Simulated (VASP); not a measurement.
# AsRu (Pnma) in VASP: single point with PBEsol

Aim: the single point of AsRu with PBEsol.

Program: VASP 6.6.1. These are calculated values, not measurements. Logs are shortened: lines on timing, memory, paths and dates and some standing lists are left out, and cuts for length are marked.

## 1. The cell of the first run

The structure is orthorhombic, space group Pnma (No. 62). The conventional cell has a = 5.732 Å, b = 3.343 Å, c = 6.369 Å, α = 90.00°, β = 90.00°, γ = 90.00°. Within 3.2 Å of As (site symmetry m) lie 6 Ru at 2.44 to 2.60 Å and 2 As at 2.94 Å. Ru (site symmetry m) has 6 As at 2.44 to 2.60 Å and 4 Ru at 2.92 to 3.10 Å within 3.2 Å.

## 2. Single point, PBEsol

INCAR

```
ALGO = Normal
EDIFF = 1E-6
ENCUT = 500
GGA = PS
GGA_COMPAT = F
ISIF = 2
ISMEAR = -1
LASPH = T
LCHARG = F
LREAL = F
LWAVE = F
NBANDS = 48
NELM = 120
PREC = Accurate
SIGMA = 0.1
```

KPOINTS

```
k-points
0
Gamma
  5 9 5
```

POSCAR

```
AsRu
1.0
    5.7315030000      0.0000000000      0.0000000000
    0.0000000000      3.3427780000      0.0000000000
    0.0000000000      0.0000000000      6.3686910000
As Ru
4 4
Direct
    0.6962200000      0.2500000000      0.0699050000
    0.3037800000      0.7500000000      0.9300950000
    0.1962200000      0.2500000000      0.4300950000
    0.8037800000      0.7500000000      0.5699050000
    0.4945710000      0.2500000000      0.7044640000
    0.5054290000      0.7500000000      0.2955360000
    0.9945710000      0.2500000000      0.7955360000
    0.0054290000      0.7500000000      0.2044640000
```

Potentials or basis: VASP PAW PBE potentials, release 64 (As, Ru_pv).

On the command line:

```bash
$ cat potpaw_PBE.64/As/POTCAR potpaw_PBE.64/Ru_pv/POTCAR > POTCAR
$ mpirun -np 1 vasp_std > vasp.out
```

OUTCAR:

```text
EDIFF = 1E-6
   ENCUT = 500
   GGA = PS
   ISIF = 2
   ISMEAR = -1
   LASPH = T
   LREAL = F
   NELM = 120
   PREC = Accurate

 ion  position               nearest neighbor table
   1  0.696  0.250  0.070-   7 2.44   6 2.46   6 2.46   8 2.58   8 2.58   5 2.60
   2  0.304  0.750  0.930-   8 2.44   5 2.46   5 2.46   7 2.58   7 2.58   6 2.60
   3  0.196  0.250  0.430-   5 2.44   8 2.46   8 2.46   6 2.58   6 2.58   7 2.60
   4  0.804  0.750  0.570-   6 2.44   7 2.46   7 2.46   5 2.58   5 2.58   8 2.60
   5  0.495  0.250  0.704-   3 2.44   2 2.46   2 2.46   4 2.58   4 2.58   1 2.60   7 2.92   7 2.92
                             6 3.10   6 3.10
   6  0.505  0.750  0.296-   4 2.44   1 2.46   1 2.46   3 2.58   3 2.58   2 2.60   8 2.92   8 2.92
                             5 3.10   5 3.10
   7  0.995  0.250  0.796-   1 2.44   4 2.46   4 2.46   2 2.58   2 2.58   3 2.60   5 2.92   5 2.92
                             8 3.10   8 3.10
   8  0.005  0.750  0.204-   2 2.44   3 2.46   3 2.46   1 2.58   1 2.58   4 2.60   6 2.92   6 2.92
                             7 3.10   7 3.10

  LATTYP: Found a simple orthorhombic cell.
 ALAT       =     3.3427780000
 B/A-ratio  =     1.7145927728
 C/A-ratio  =     1.9052090806

  Lattice vectors:

 A1 = (   0.0000000000,  -3.3427780000,   0.0000000000)
 A2 = (   5.7315030000,   0.0000000000,   0.0000000000)
 A3 = (   0.0000000000,   0.0000000000,   6.3686910000)

Analysis of symmetry for initial positions (statically):
=====================================================================
 Subroutine PRICEL returns:
 Original cell was already a primitive cell.

 Routine SETGRP: Setting up the symmetry group for a
 simple orthorhombic supercell.

 Subroutine GETGRP returns: Found  8 space group operations
 (whereof  2 operations were pure point group operations)
 out of a pool of  8 trial point group operations.

The static configuration has the point symmetry S_2 .
 The point group associated with its full space group is D_2h.

Analysis of symmetry for dynamics (positions and initial velocities):
=====================================================================
 Subroutine PRICEL returns:
 Original cell was already a primitive cell.

 Routine SETGRP: Setting up the symmetry group for a
 simple orthorhombic supercell.

 Subroutine GETGRP returns: Found  8 space group operations
 (whereof  2 operations were pure point group operations)
 out of a pool of  8 trial point group operations.

The dynamic configuration has the point symmetry S_2 .
 The point group associated with its full space group is D_2h.

 Subroutine INISYM returns: Found  8 space group operations
 (whereof  2 operations are pure point group operations),
 and found     1 'primitive' translations

----------------------------------------------------------------------------------------

                                     Primitive cell

  volume of cell :     122.0187

  direct lattice vectors                    reciprocal lattice vectors
     5.731503000  0.000000000  0.000000000     0.174474305  0.000000000  0.000000000
     0.000000000  3.342778000  0.000000000     0.000000000  0.299152382  0.000000000
     0.000000000  0.000000000  6.368691000     0.000000000  0.000000000  0.157018138

  length of vectors
     5.731503000  3.342778000  6.368691000     0.174474305  0.299152382  0.157018138

  position of ions in fractional coordinates (direct lattice)
     0.696220000  0.250000000  0.069905000
     0.303780000  0.750000000  0.930095000
     0.196220000  0.250000000  0.430095000
     0.803780000  0.750000000  0.569905000
     0.494571000  0.250000000  0.704464000
     0.505429000  0.750000000  0.295536000
     0.994571000  0.250000000  0.795536000
     0.005429000  0.750000000  0.204464000

  ion indices of the primitive-cell ions
   primitive index   ion index
                 1           1
                 2           2
                 3           3
                 4           4
                 5           5
                 6           6
                 7           7
                 8           8

----------------------------------------------------------------------------------------

 KPOINTS: k-points

Automatic generation of k-mesh.
 Grid dimensions read from file:
 generate k-points for:    5    9    5

 Generating k-lattice:

  Cartesian coordinates                     Fractional coordinates (reciprocal lattice)
     0.034894861  0.000000000  0.000000000     0.200000000  0.000000000  0.000000000
     0.000000000  0.033239154  0.000000000     0.000000000  0.111111111  0.000000000
     0.000000000  0.000000000  0.031403628     0.000000000  0.000000000  0.200000000

  Length of vectors
     0.034894861  0.033239154  0.031403628

  Shift w.r.t. Gamma in fractional coordinates (k-lattice)
     0.000000000  0.000000000  0.000000000

 Subroutine IBZKPT returns following result:
 ===========================================

 Found     45 irreducible k-points:

 Following reciprocal coordinates:
            Coordinates               Weight
  0.000000  0.000000  0.000000      1.000000
  0.200000  0.000000  0.000000      2.000000
  0.400000  0.000000  0.000000      2.000000
  0.000000  0.111111  0.000000      2.000000
  0.200000  0.111111  0.000000      4.000000
  0.400000  0.111111  0.000000      4.000000
[... 16 lines left out ...]
  0.200000  0.222222  0.200000      8.000000
  0.400000  0.222222  0.200000      8.000000
 [... further k-points ...]
   k-points           NKPTS =     45   k-points in BZ     NKDIM =     45   number of bands    NBANDS=     48
   number of dos      NEDOS =    301   number of ions     NIONS =      8
   total plane-waves  NPLWV =  48384
   dimension x,y,z NGX =    42 NGY =   24 NGZ =   48
   dimension x,y,z NGXF=    84 NGYF=   48 NGZF=   96
   ions per type =               4   4
   NGX,Y,Z   is equivalent  to a cutoff of  12.18, 11.94, 12.53 a.u.
   NGXF,Y,Z  is equivalent  to a cutoff of  24.36, 23.87, 25.06 a.u.
 SYSTEM =  unknown system
   PREC   = accura    normal or accurate (medium, high low for compatibility)
   ISTART =      0    job   : 0-new  1-cont  2-samecut
   ICHARG =      2    charge: 1-file 2-atom 10-const
   ISPIN  =      1    spin polarized calculation?
   LNONCOLLINEAR =      F non collinear calculations
   LSORBIT =      F    spin-orbit coupling
   LASPH  =      T    aspherical Exc in radial PAW
   ENCUT  =  500.0 eV  36.75 Ry    6.06 a.u.  10.45  6.09 11.61*2*pi/ulx,y,z
   NELM   =    120;   NELMIN=  2; NELMDL= -5     # of ELM steps
   EDIFF  = 0.1E-05   stopping-criterion for ELM
   LREAL  =      F    real-space projection
   EDIFFG = 0.1E-04   stopping-criterion for IOM
   NSW    =      0    number of steps for IOM
   IBRION =     -1    ionic relax: 0-MD 1-quasi-New 2-CG
   NFREE  =      0    steps in history (QN), initial steepest desc. (CG)
   ISIF   =      2    stress and relaxation
   ISYM   =      2    0-nonsym 1-usesym 2-fastsym
   POTIM  = 0.5000    time-step for ionic-motion
   TEBEG  =    0.0;   TEEND  =   0.0 temperature during run
   PSTRESS=    0.0 pullay stress
   NELECT =      76.0000    total number of electrons
   NUPDOWN=      -1.0000    fix difference up-down
   EMIN   =  10.00;   EMAX   =-10.00  energy-range for DOS
   EFERMI =   0.00;   METHOD = LEGACY
   ISMEAR =    -1;   SIGMA  =   0.10  broadening in eV -4-tet -1-fermi 0-gaus
   EFERMI_NEDOS =   21; number of points for ismear=-14 and -15
   IALGO  =     38    algorithm
   IMIX   =      4    mixing-type and parameters
     AMIX     =   0.40;   BMIX     =  1.00
     AMIX_MAG =   1.60;   BMIX_MAG =  1.00
  volume/ion in A,a.u.               =      15.25       102.93
  Fermi-wavevector in a.u.,A,eV,Ry     =   1.398097  2.642020 26.594968  1.954675
  Thomas-Fermi vector in A             =   2.521288
   LORBIT       =      0    0 simple, 1 ext, 2 COOP (PROOUT), +10 PAW based schemes
   GGA     = PS    functional components
   LHFCALC =     F    Hartree Fock is set to
   AEXX    =    0.0000 exact exchange contribution
   IVDW    =     0    specifies the selected vdW correction
   LEPSILON=     F    determine dielectric tensor
   LRPA    =     F    only Hartree local field effects (RPA)
 non-spin polarized calculation
  energy-cutoff  :      500.00
  volume of cell :      122.02
 maximum number of plane-waves:      3128
 NGX is ok and might be reduce to    42
   NGX = 21   NGY = 13   NGZ = 23

 number of electron      75.9999986 magnetization

 Free energy of the ion-electron system (eV)
  ---------------------------------------------------
  ext. energy  EPLUGINS =         0.00000000
  ---------------------------------------------------
  free energy    TOTEN  =       -63.36275708 eV

  energy without entropy =      -63.18901319  energy(sigma->0) =      -63.27588514

 E-fermi :   9.7365     XC(G=0): -12.5658

 val. band max:        9.7357496913   @ k =   0.0000   0.4444   0.0000
 cond. band min:       9.7580551363   @ k =   0.4000   0.4444   0.0000
 fundamental gap:      0.0223054450
 Fermi energy:         9.7365164009

 k-point     1 :       0.0000    0.0000    0.0000
  band No.  band energies     occupation
      1     -32.9703      2.00000
      2     -32.9527      2.00000
      3     -32.7773      2.00000
      4     -32.7724      2.00000
      5     -32.7245      2.00000
      6     -32.7228      2.00000
[... 40 lines left out ...]
     47      14.7278      0.00000
     48      15.1577      0.00000

 k-point     2 :       0.2000    0.0000    0.0000
  band No.  band energies     occupation
      1     -32.9484      2.00000
      2     -32.9309      2.00000
      3     -32.7839      2.00000
      4     -32.7726      2.00000
      5     -32.7464      2.00000
      6     -32.7200      2.00000
[... 1114 lines left out ...]
 k-point    24 :       0.4000    0.2222    0.2000
  band No.  band energies     occupation
      1     -32.8839      2.00000
      2     -32.8728      2.00000
      3     -32.8169      2.00000
      4     -32.8036      2.00000
      5     -32.7527      2.00000
      6     -32.7404      2.00000
[... 40 lines left out ...]
     47      13.9930      0.00000
     48      14.4217      0.00000

 [... further k-points ...]

------------------------ aborting loop because EDIFF is reached ----------------------------------------

  FORCE on cell =-STRESS in cart. coord.  units (eV):
  Direction    XX          YY          ZZ          XY          YZ          ZX
  --------------------------------------------------------------------------------------
  -------------------------------------------------------------------------------------
  Total       -3.2489976     -2.5507431     -2.4050561     -0.0000000      0.0000000      0.0000000
  in kB      -42.6612657    -33.4927702    -31.5798134     -0.0000000      0.0000000      0.0000000
  external PRESSURE =     -35.9112831 kB  Pullay stress =       0.0000000 kB

 VOLUME and BASIS-vectors are now :
 -----------------------------------------------------------------------------
  energy-cutoff  :      500.00
  volume of cell :      122.02
      direct lattice vectors                 reciprocal lattice vectors
     5.731503000  0.000000000  0.000000000     0.174474305  0.000000000  0.000000000
     0.000000000  3.342778000  0.000000000     0.000000000  0.299152382  0.000000000
     0.000000000  0.000000000  6.368691000     0.000000000  0.000000000  0.157018138

 POSITION                                       TOTAL-FORCE (eV/Angst)
 -----------------------------------------------------------------------------------
      3.99039      0.83569      0.44520         0.045926     -0.000000     -0.012869
      1.74112      2.50708      5.92349        -0.045926     -0.000000      0.012869
      1.12464      0.83569      2.73914         0.045926     -0.000000      0.012869
      4.60687      2.50708      3.62955        -0.045926     -0.000000     -0.012869
      2.83464      0.83569      4.48651         0.095609      0.000000     -0.120972
      2.89687      2.50708      1.88218        -0.095609      0.000000      0.120972
      5.70039      0.83569      5.06652         0.095609     -0.000000      0.120972
      0.03112      2.50708      1.30217        -0.095609      0.000000     -0.120972
 -----------------------------------------------------------------------------------
    total drift:                                0.000000     -0.000000      0.000000

  FREE ENERGIE OF THE ION-ELECTRON SYSTEM (eV)
  ---------------------------------------------------
  free  energy   TOTEN  =       -63.3627570805 eV

  energy  without entropy=      -63.1890131905  energy(sigma->0) =      -63.27588514
```

Run time: 4.8 min. Hardware: 1 thread of Oxide Virtual Turin-like, shared host; peak memory 0.29 GiB.

What came out:

- Free energy: -63.3628 eV
- Pressure: -3.6 GPa
- Largest force: 0.154 eV/Å
- Band gap on the k mesh: zero (bands 38 and 39 overlap by 0.37 eV)

Forces on the atoms (eV/Å):
```
As   0.046  0.000 -0.013
As  -0.046  0.000  0.013
As   0.046  0.000  0.013
As  -0.046  0.000 -0.013
Ru   0.096  0.000 -0.121
Ru  -0.096  0.000  0.121
Ru   0.096  0.000  0.121
Ru  -0.096  0.000 -0.121
```

Caveat: the cell stands under tension; the PAW data sets were made with another functional, which shifts forces and pressure a little.

The gap in the log of VASP goes by the Fermi energy; the results here count the filled bands.